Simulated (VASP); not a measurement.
# YB6 (Pm-3m) in VASP: further runs

Runs on YB6. Level: r2SCAN. Tasks: single point, relaxation of cell and atoms.

Program: VASP 6.6.1. These are calculated values, not measurements. Logs are shortened: lines on timing, memory, paths and dates and some standing lists are left out, and cuts for length are marked.

## 1. The structure

Symmetry: Pm-3m, No. 221, cubic system. Conventional cell: a = 4.091 Å, b = 4.091 Å, c = 4.091 Å, α = 90.00°, β = 90.00°, γ = 90.00°. Around Y (site symmetry m-3m) lie 24 B at 3.01 Å. Around B (site symmetry 4mm) lie 5 B at 1.63 to 1.74 Å.

## 2. Single point, r2SCAN

The input, POSCAR:

```
YB6
1.0
    4.0906117154      0.0000000000      0.0000000000
    0.0000000000      4.0906117154      0.0000000000
    0.0000000000      0.0000000000      4.0906117154
Y B
1 6
Direct
    0.0000000000      0.0000000000      0.0000000000
    0.1991937298      0.5000000000      0.5000000000
    0.5000000000      0.1991937298      0.5000000000
    0.8008062702      0.5000000000      0.5000000000
    0.5000000000      0.8008062702      0.5000000000
    0.5000000000      0.5000000000      0.1991937298
    0.5000000000      0.5000000000      0.8008062702
```

The input, INCAR.step1:

```
SYSTEM = YB6
PREC = Accurate ; ENCUT = 520
ISMEAR = -5 ; SIGMA = 0.1
LREAL = .FALSE. ; LASPH = .TRUE.
NELM = 100 ; NBANDS = 24
GGA = PE ; ALGO = Normal
EDIFF = 1E-4 ; LWAVE = .TRUE.
LCHARG = .FALSE.
```

The input, INCAR.step2:

```
SYSTEM = YB6
PREC = Accurate ; ENCUT = 520
EDIFF = 1E-6 ; ISMEAR = -5
SIGMA = 0.1 ; LREAL = .FALSE.
LASPH = .TRUE. ; NELM = 100
ALGO = Normal ; ISIF = 2
LWAVE = .FALSE. ; LCHARG = .FALSE.
METAGGA = R2SCAN ; LMIXTAU = .TRUE.
NBANDS = 24 ; ISTART = 1
```

The input, KPOINTS:

```
Automatic mesh
0
G
  4 4 4
  0 0 0
```

Potentials or basis: VASP PAW PBE potentials, release 64 (Y_sv, B).

Launch:

```bash
cat potpaw_PBE.64/Y_sv/POTCAR potpaw_PBE.64/B/POTCAR > POTCAR
cp INCAR.step1 INCAR
mpirun -np 1 vasp_std > vasp.out
cp INCAR.step2 INCAR
mpirun -np 1 vasp_std > vasp.out
```

OUTCAR:

```text
SYSTEM = YB6
   PREC = Accurate
   ENCUT = 520
   EDIFF = 1E-6
   ISMEAR = -5
   LREAL = .FALSE.
   LASPH = .TRUE.
   NELM = 100
   ISIF = 2
   METAGGA = R2SCAN
   ISTART = 1

 ion  position               nearest neighbor table
   1  0.000  0.000  0.000-   2 3.01   3 3.01   4 3.01   5 3.01   6 3.01   7 3.01   2 3.01   3 3.01
                             4 3.01   5 3.01   2 3.01   4 3.01   6 3.01   7 3.01   2 3.01   4 3.01
   2  0.199  0.500  0.500-   4 1.63   3 1.74   5 1.74   6 1.74   7 1.74   1 3.01   1 3.01   1 3.01
                             1 3.01
   3  0.500  0.199  0.500-   5 1.63   4 1.74   2 1.74   6 1.74   7 1.74   1 3.01   1 3.01   1 3.01
                             1 3.01
   4  0.801  0.500  0.500-   2 1.63   3 1.74   5 1.74   6 1.74   7 1.74   1 3.01   1 3.01   1 3.01
                             1 3.01
   5  0.500  0.801  0.500-   3 1.63   2 1.74   4 1.74   6 1.74   7 1.74   1 3.01   1 3.01   1 3.01
                             1 3.01
   6  0.500  0.500  0.199-   7 1.63   3 1.74   4 1.74   5 1.74   2 1.74   1 3.01   1 3.01   1 3.01
                             1 3.01
   7  0.500  0.500  0.801-   6 1.63   3 1.74   4 1.74   5 1.74   2 1.74   1 3.01   1 3.01   1 3.01
                             1 3.01

  LATTYP: Found a simple cubic cell.
 ALAT       =     4.0906117154

  Lattice vectors:

 A1 = (   4.0906117154,   0.0000000000,   0.0000000000)
 A2 = (   0.0000000000,   4.0906117154,   0.0000000000)
 A3 = (   0.0000000000,   0.0000000000,   4.0906117154)

Analysis of symmetry for initial positions (statically):
=====================================================================
 Subroutine PRICEL returns:
 Original cell was already a primitive cell.

 Routine SETGRP: Setting up the symmetry group for a
 simple cubic supercell.

 Subroutine GETGRP returns: Found 48 space group operations
 (whereof 48 operations were pure point group operations)
 out of a pool of 48 trial point group operations.

The static configuration has the point symmetry O_h .

Analysis of symmetry for dynamics (positions and initial velocities):
=====================================================================
 Subroutine PRICEL returns:
 Original cell was already a primitive cell.

 Routine SETGRP: Setting up the symmetry group for a
 simple cubic supercell.

 Subroutine GETGRP returns: Found 48 space group operations
 (whereof 48 operations were pure point group operations)
 out of a pool of 48 trial point group operations.

The dynamic configuration has the point symmetry O_h .
[... 101 lines left out ...]
   NFREE  =      0    steps in history (QN), initial steepest desc. (CG)
   ISIF   =      2    stress and relaxation
   ISYM   =      2    0-nonsym 1-usesym 2-fastsym
   POTIM  = 0.5000    time-step for ionic-motion
   TEBEG  =    0.0;   TEEND  =   0.0 temperature during run
   PSTRESS=    0.0 pullay stress
   NELECT =      29.0000    total number of electrons
   NUPDOWN=      -1.0000    fix difference up-down
   EMIN   =  10.00;   EMAX   =-10.00  energy-range for DOS
   EFERMI =   0.00;   METHOD = LEGACY
   ISMEAR =    -5;   SIGMA  =   0.10  broadening in eV -4-tet -1-fermi 0-gaus
   EFERMI_NEDOS =   21; number of points for ismear=-14 and -15
   IALGO  =     38    algorithm
   IMIX   =      4    mixing-type and parameters
     AMIX     =   0.40;   BMIX     =  1.00
     AMIX_MAG =   1.60;   BMIX_MAG =  1.00
  volume/ion in A,a.u.               =       9.78        65.99
  Fermi-wavevector in a.u.,A,eV,Ry     =   1.229568  2.323547 20.569799  1.511838
  Thomas-Fermi vector in A             =   2.364450
   LORBIT       =      0    0 simple, 1 ext, 2 COOP (PROOUT), +10 PAW based schemes
   METAGGA = R2SCAN    functional components
   LHFCALC =     F    Hartree Fock is set to
   AEXX    =    0.0000 exact exchange contribution
   IVDW    =     0    specifies the selected vdW correction
   LEPSILON=     F    determine dielectric tensor
   LRPA    =     F    only Hartree local field effects (RPA)
 non-spin polarized calculation
 Fermi weights with tetrahedron method with Bloechl corrections
  energy-cutoff  :      520.00
  volume of cell :       68.45
 maximum number of plane-waves:      1856
   NGX = 15   NGY = 15   NGZ = 15

 number of electron      28.9999997 magnetization

 Free energy of the ion-electron system (eV)
  ---------------------------------------------------
  ext. energy  EPLUGINS =         0.00000000
  ---------------------------------------------------
  free energy    TOTEN  =       -67.58332673 eV

  energy without entropy =      -67.58332673  energy(sigma->0) =      -67.58332673

 E-fermi :   6.9005     XC(G=0): -11.8486

 val. band max:        6.7429119591   @ k =   0.2500   0.2500   0.0000
 cond. band min:       6.8500659788   @ k =   0.2500   0.2500   0.0000
 fundamental gap:      0.1071540197
 Fermi energy:         6.9005202079

 k-point     1 :       0.0000    0.0000    0.0000
  band No.  band energies     occupation
      1     -39.2134      2.00000
      2     -18.4762      2.00000
      3     -18.4762      2.00000
      4     -18.4762      2.00000
      5     -10.4276      2.00000
      6      -2.3727      2.00000
[... 259 lines left out ...]
     23      13.3472      0.00000
     24      13.3472      0.00000

------------------------ aborting loop because EDIFF is reached ----------------------------------------

  FORCE on cell =-STRESS in cart. coord.  units (eV):
  Direction    XX          YY          ZZ          XY          YZ          ZX
  --------------------------------------------------------------------------------------
  -------------------------------------------------------------------------------------
  Total        0.0439000      0.0439000      0.0439000     -0.0000000     -0.0000000      0.0000000
  in kB        1.0275682      1.0275682      1.0275682     -0.0000000     -0.0000000      0.0000000
  external PRESSURE =       1.0275682 kB  Pullay stress =       0.0000000 kB

 VOLUME and BASIS-vectors are now :
 -----------------------------------------------------------------------------
  energy-cutoff  :      520.00
  volume of cell :       68.45
      direct lattice vectors                 reciprocal lattice vectors
     4.090611715  0.000000000  0.000000000     0.244462215  0.000000000  0.000000000
     0.000000000  4.090611715  0.000000000     0.000000000  0.244462215  0.000000000
     0.000000000  0.000000000  4.090611715     0.000000000  0.000000000  0.244462215

 POSITION                                       TOTAL-FORCE (eV/Angst)
 -----------------------------------------------------------------------------------
      0.00000      0.00000      0.00000         0.000000      0.000000      0.000000
      0.81482      2.04531      2.04531         0.042262      0.000000      0.000000
      2.04531      0.81482      2.04531         0.000000      0.042262      0.000000
      3.27579      2.04531      2.04531        -0.042262      0.000000      0.000000
      2.04531      3.27579      2.04531         0.000000     -0.042262      0.000000
      2.04531      2.04531      0.81482         0.000000      0.000000      0.042262
      2.04531      2.04531      3.27579         0.000000      0.000000     -0.042262
 -----------------------------------------------------------------------------------
    total drift:                                0.000000     -0.000000     -0.000000

  FREE ENERGIE OF THE ION-ELECTRON SYSTEM (eV)
  ---------------------------------------------------
  free  energy   TOTEN  =       -67.5833267309 eV

  energy  without entropy=      -67.5833267309  energy(sigma->0) =      -67.58332673
```

OSZICAR.step1:

```text
N       E                     dE             d eps       ncg     rms          rms(c)
DAV:   1     0.844757384931E+02    0.84476E+02   -0.13802E+04   480   0.112E+03
DAV:   2    -0.533805968394E+02   -0.13786E+03   -0.13136E+03   632   0.247E+02
DAV:   3    -0.582547418917E+02   -0.48741E+01   -0.48336E+01   712   0.376E+01
DAV:   4    -0.583206339573E+02   -0.65892E-01   -0.65446E-01   664   0.405E+00
DAV:   5    -0.583221569026E+02   -0.15229E-02   -0.15485E-02   688   0.476E-01    0.152E+01
DAV:   6    -0.504258662548E+02    0.78963E+01   -0.82269E+00   536   0.180E+01    0.126E+01
DAV:   7    -0.495068567973E+02    0.91901E+00   -0.50528E+00   624   0.105E+01    0.117E+01
DAV:   8    -0.497450423758E+02   -0.23819E+00   -0.19341E+00   520   0.718E+00    0.180E+00
DAV:   9    -0.494710530264E+02    0.27399E+00   -0.74986E-01   520   0.459E+00    0.481E-01
DAV:  10    -0.494679280096E+02    0.31250E-02   -0.49180E-02   632   0.118E+00    0.123E+00
DAV:  11    -0.494679134623E+02    0.14547E-04   -0.19559E-03   552   0.244E-01    0.541E-01
DAV:  12    -0.494670402366E+02    0.87323E-03   -0.19569E-03   568   0.223E-01    0.106E-01
DAV:  13    -0.494670062778E+02    0.33959E-04   -0.18003E-04   464   0.737E-02
   1 F= -.49467006E+02 E0= -.49467006E+02  d E =0.000000E+00
```

Run time: 39 s. Hardware: 1 thread of Intel Xeon 6975P-C (Granite Rapids), shared host; peak memory 0.18 GiB.

Results:

* Free energy: -67.5833 eV
* Pressure: 0.1 GPa
* Largest force: 0.042 eV/Å
* Band gap on the k mesh: none (metal or under the smearing width)

Forces on the atoms (eV/Å):
```
Y    0.000  0.000  0.000
B    0.042  0.000  0.000
B    0.000  0.042  0.000
B   -0.042  0.000  0.000
B    0.000 -0.042  0.000
B    0.000  0.000  0.042
B    0.000  0.000 -0.042
```

Caveat: the k mesh is coarse (spacing up to 0.38 Å⁻¹), so the values aren't converged; the PAW data sets were made with another functional, which shifts forces and pressure a little; tetrahedron occupations give inexact forces and stress in metals.

## 3. Relaxation of cell and atoms, r2SCAN

This run uses another cell than the first one, of 10.06 Å³/atom, 1.029 times its volume.

The input, POSCAR:

```
YB6
1.0
    4.1294565300      0.0000000000      0.0000000000
    0.0000000000      4.1294565300      0.0000000000
    0.0000000000      0.0000000000      4.1294565300
Y B
1 6
Direct
    0.0000000000      0.0000000000      0.0000000000
    0.2070000000      0.5000000000      0.5000000000
    0.5000000000      0.2070000000      0.5000000000
    0.7930000000      0.5000000000      0.5000000000
    0.5000000000      0.7930000000      0.5000000000
    0.5000000000      0.5000000000      0.2070000000
    0.5000000000      0.5000000000      0.7930000000
```

The input, INCAR.step1:

```
SYSTEM = YB6
PREC = Accurate
ENCUT = 600
ISMEAR = -5
SIGMA = 0.1
LREAL = .FALSE.
LASPH = .TRUE.
NELM = 100
GGA = PE
ALGO = Normal
EDIFF = 1E-4
LWAVE = .TRUE.
LCHARG = .FALSE.
```

The input, INCAR.step2:

```
SYSTEM = YB6
PREC = Accurate
ENCUT = 600
EDIFF = 1E-6
ISMEAR = -5
SIGMA = 0.1
LREAL = .FALSE.
LASPH = .TRUE.
NELM = 100
ALGO = Normal
ISIF = 3
LWAVE = .FALSE.
LCHARG = .FALSE.
METAGGA = R2SCAN
LMIXTAU = .TRUE.
IBRION = 2
NSW = 60
EDIFFG = -0.01
ISTART = 1
```

KPOINTS is that of step 2.

Potentials or basis: VASP PAW PBE potentials, release 64 (Y_sv, B).

Launch:

```bash
cat potpaw_PBE.64/Y_sv/POTCAR potpaw_PBE.64/B/POTCAR > POTCAR
cp INCAR.step1 INCAR
mpirun -np 1 vasp_std > vasp.out
cp INCAR.step2 INCAR
mpirun -np 1 vasp_std > vasp.out
```

OUTCAR:

```text
SYSTEM = YB6
   PREC = Accurate
   ENCUT = 600
   EDIFF = 1E-6
   ISMEAR = -5
   LREAL = .FALSE.
   LASPH = .TRUE.
   NELM = 100
   ISIF = 3
   METAGGA = R2SCAN
   IBRION = 2
   NSW = 60
   EDIFFG = -0.01
   ISTART = 1

 ion  position               nearest neighbor table
   1  0.000  0.000  0.000-   2 3.04   3 3.04   4 3.04   5 3.04   6 3.04   7 3.04   2 3.04   3 3.04
                             4 3.04   5 3.04   2 3.04   4 3.04   6 3.04   7 3.04   2 3.04   4 3.04
   2  0.207  0.500  0.500-   4 1.71   3 1.71   5 1.71   6 1.71   7 1.71   1 3.04   1 3.04   1 3.04
                             1 3.04
   3  0.500  0.207  0.500-   5 1.71   4 1.71   2 1.71   6 1.71   7 1.71   1 3.04   1 3.04   1 3.04
                             1 3.04
   4  0.793  0.500  0.500-   2 1.71   3 1.71   5 1.71   6 1.71   7 1.71   1 3.04   1 3.04   1 3.04
                             1 3.04
   5  0.500  0.793  0.500-   3 1.71   2 1.71   4 1.71   6 1.71   7 1.71   1 3.04   1 3.04   1 3.04
                             1 3.04
   6  0.500  0.500  0.207-   7 1.71   3 1.71   4 1.71   5 1.71   2 1.71   1 3.04   1 3.04   1 3.04
                             1 3.04
[... 312 lines left out ...]

------------------------ aborting loop because EDIFF is reached ----------------------------------------
[... 77 lines left out ...]
--------------------------------------- Ionic step       10  -------------------------------------------

 number of electron      29.0000000 magnetization

 Free energy of the ion-electron system (eV)
  ---------------------------------------------------
  ext. energy  EPLUGINS =         0.00000000
  ---------------------------------------------------
  free energy    TOTEN  =       -67.59262074 eV

  energy without entropy =      -67.59262074  energy(sigma->0) =      -67.59262074

 E-fermi :   6.8982     XC(G=0): -11.8463

 val. band max:        6.7397495515   @ k =   0.2500   0.2500   0.0000
 cond. band min:       6.8506365402   @ k =   0.2500   0.2500   0.0000
 fundamental gap:      0.1108869887
 Fermi energy:         6.8982168869

 k-point     1 :       0.0000    0.0000    0.0000
  band No.  band energies     occupation
      1     -39.2178      2.00000
      2     -18.4805      2.00000
      3     -18.4805      2.00000
      4     -18.4805      2.00000
      5     -10.4351      2.00000
      6      -2.3762      2.00000
[... 233 lines left out ...]
  FREE ENERGIE OF THE ION-ELECTRON SYSTEM (eV)
  ---------------------------------------------------
  free  energy   TOTEN  =       -67.5926207429 eV

  energy  without entropy=      -67.5926207429  energy(sigma->0) =      -67.59262074

 reached required accuracy - stopping structural energy minimisation
```

OUTCAR.step1:

```text
SYSTEM = YB6
   PREC = Accurate
   ENCUT = 600
   ISMEAR = -5
   LREAL = .FALSE.
   LASPH = .TRUE.
   NELM = 100
[... 443 lines left out ...]
      2.06473      3.27466      2.06473        -0.000000      2.038606      0.000000
      2.06473      2.06473      0.85480        -0.000000     -0.000000     -2.038606
      2.06473      2.06473      3.27466         0.000000      0.000000      2.038606
 -----------------------------------------------------------------------------------
    total drift:                               -0.000000      0.000000      0.000000

  FREE ENERGIE OF THE ION-ELECTRON SYSTEM (eV)
  ---------------------------------------------------
  free  energy   TOTEN  =       -49.2622520954 eV

  energy  without entropy=      -49.2622520954  energy(sigma->0) =      -49.26225210
```

OSZICAR.step1:

```text
N       E                     dE             d eps       ncg     rms          rms(c)
DAV:   1     0.113480591073E+03    0.11348E+03   -0.15427E+04   360   0.166E+03
DAV:   2    -0.527888327775E+02   -0.16627E+03   -0.16367E+03   490   0.312E+02
DAV:   3    -0.584276058666E+02   -0.56388E+01   -0.55838E+01   606   0.503E+01
DAV:   4    -0.584959371904E+02   -0.68331E-01   -0.64133E-01   480   0.474E+00
DAV:   5    -0.584975858464E+02   -0.16487E-02   -0.16063E-02   512   0.549E-01    0.144E+01
DAV:   6    -0.501966140931E+02    0.83010E+01   -0.16900E+01   442   0.250E+01    0.123E+01
DAV:   7    -0.492681104929E+02    0.92850E+00   -0.87618E+00   516   0.139E+01    0.112E+01
DAV:   8    -0.494588646898E+02   -0.19075E+00   -0.26475E+00   470   0.871E+00    0.166E+00
DAV:   9    -0.492610589831E+02    0.19781E+00   -0.10771E+00   450   0.486E+00    0.213E-01
DAV:  10    -0.492631742141E+02   -0.21152E-02   -0.34355E-02   476   0.121E+00    0.569E-01
DAV:  11    -0.492623129805E+02    0.86123E-03   -0.18338E-03   476   0.344E-01    0.133E-01
DAV:  12    -0.492622520954E+02    0.60885E-04    0.57921E-05   336   0.884E-02
   1 F= -.49262252E+02 E0= -.49262252E+02  d E =0.000000E+00
```

Run time: 4.2 min. Hardware: 1 thread of Intel Xeon 6975P-C (Granite Rapids), shared host; peak memory 0.24 GiB.

Results:

```yaml
Free_energy: -67.5926 eV
Relaxed_volume: 9.78 Å³/atom
Relaxed_cell: a = 4.091 Å, b = 4.091 Å, c = 4.091 Å, α = 90.00°, β = 90.00°, γ = 90.00°
Space_group_after_relaxing_to_0.05_Å: Pm-3m (No. 221)
Energy_gained_by_relaxing: 32.0 meV/atom
Ionic_steps: 10
Pressure_after_relaxing: 0.1 GPa
Band_gap_on_the_k_mesh: none (metal or under the smearing width)
```

Step by step:
| step | energy change (eV) | largest force (eV/Å) | pressure (GPa) | volume (Å³) |
| --- | --- | --- | --- | --- |
| 1 | 0.0000 | 2.0193 | -2.14 | 70.42 |
| 2 | 0.6983 | 4.8859 | -1.02 | 69.06 |
| 3 | -0.2058 | 0.1533 | -3.72 | 69.96 |
| 4 | -0.2047 | 0.0489 | -3.68 | 69.98 |
| 5 | -0.2224 | 0.0349 | 1.46 | 67.94 |
| 6 | -0.2242 | 0.0347 | 0.23 | 68.39 |
| 7 | -0.2241 | 0.0347 | -0.04 | 68.50 |
| 8 | -0.2242 | 0.0348 | 0.04 | 68.47 |
| 9 | -0.2227 | 0.0635 | 0.11 | 68.47 |
| 10 | -0.2238 | 0.0007 | 0.07 | 68.47 |

Final structure:
```
Y B
1.0
     4.09103    0.00000    0.00000
     0.00000    4.09103    0.00000
     0.00000    0.00000    4.09103
Y B
1 6
Direct
  0.00000 0.00000 0.00000
  0.19933 0.50000 0.50000
  0.50000 0.19933 0.50000
  0.80067 0.50000 0.50000
  0.50000 0.80067 0.50000
  0.50000 0.50000 0.19933
  0.50000 0.50000 0.80067
```

Levels at points of the mesh, in eV from the Fermi level:
| k point | band 11 | band 12 | band 13 | band 14 | band 15 | band 16 | band 17 | band 18 |
| --- | --- | --- | --- | --- | --- | --- | --- | --- |
| (0.00, 0.00, 0.00) | -7.84 | -2.29 | -2.29 | -2.29 | 0.94 | 0.94 | 0.95 | 0.95 |
| (0.50, 0.00, 0.00) | -4.38 | -4.38 | -3.79 | -2.83 | -1.64 | 1.10 | 1.10 | 1.49 |
| (0.50, 0.50, 0.00) | -5.07 | -5.07 | -3.40 | -3.40 | 1.45 | 1.45 | 1.81 | 2.21 |
| (0.50, 0.50, 0.50) | -6.48 | -2.90 | -2.90 | -2.90 | 2.72 | 2.72 | 2.88 | 3.12 |

Caveat: the k mesh is coarse (spacing up to 0.38 Å⁻¹), so the values aren't converged; the PAW data sets were made with another functional, which shifts forces and pressure a little; tetrahedron occupations give inexact forces and stress in metals.

(Continued in part 2 of 2.)
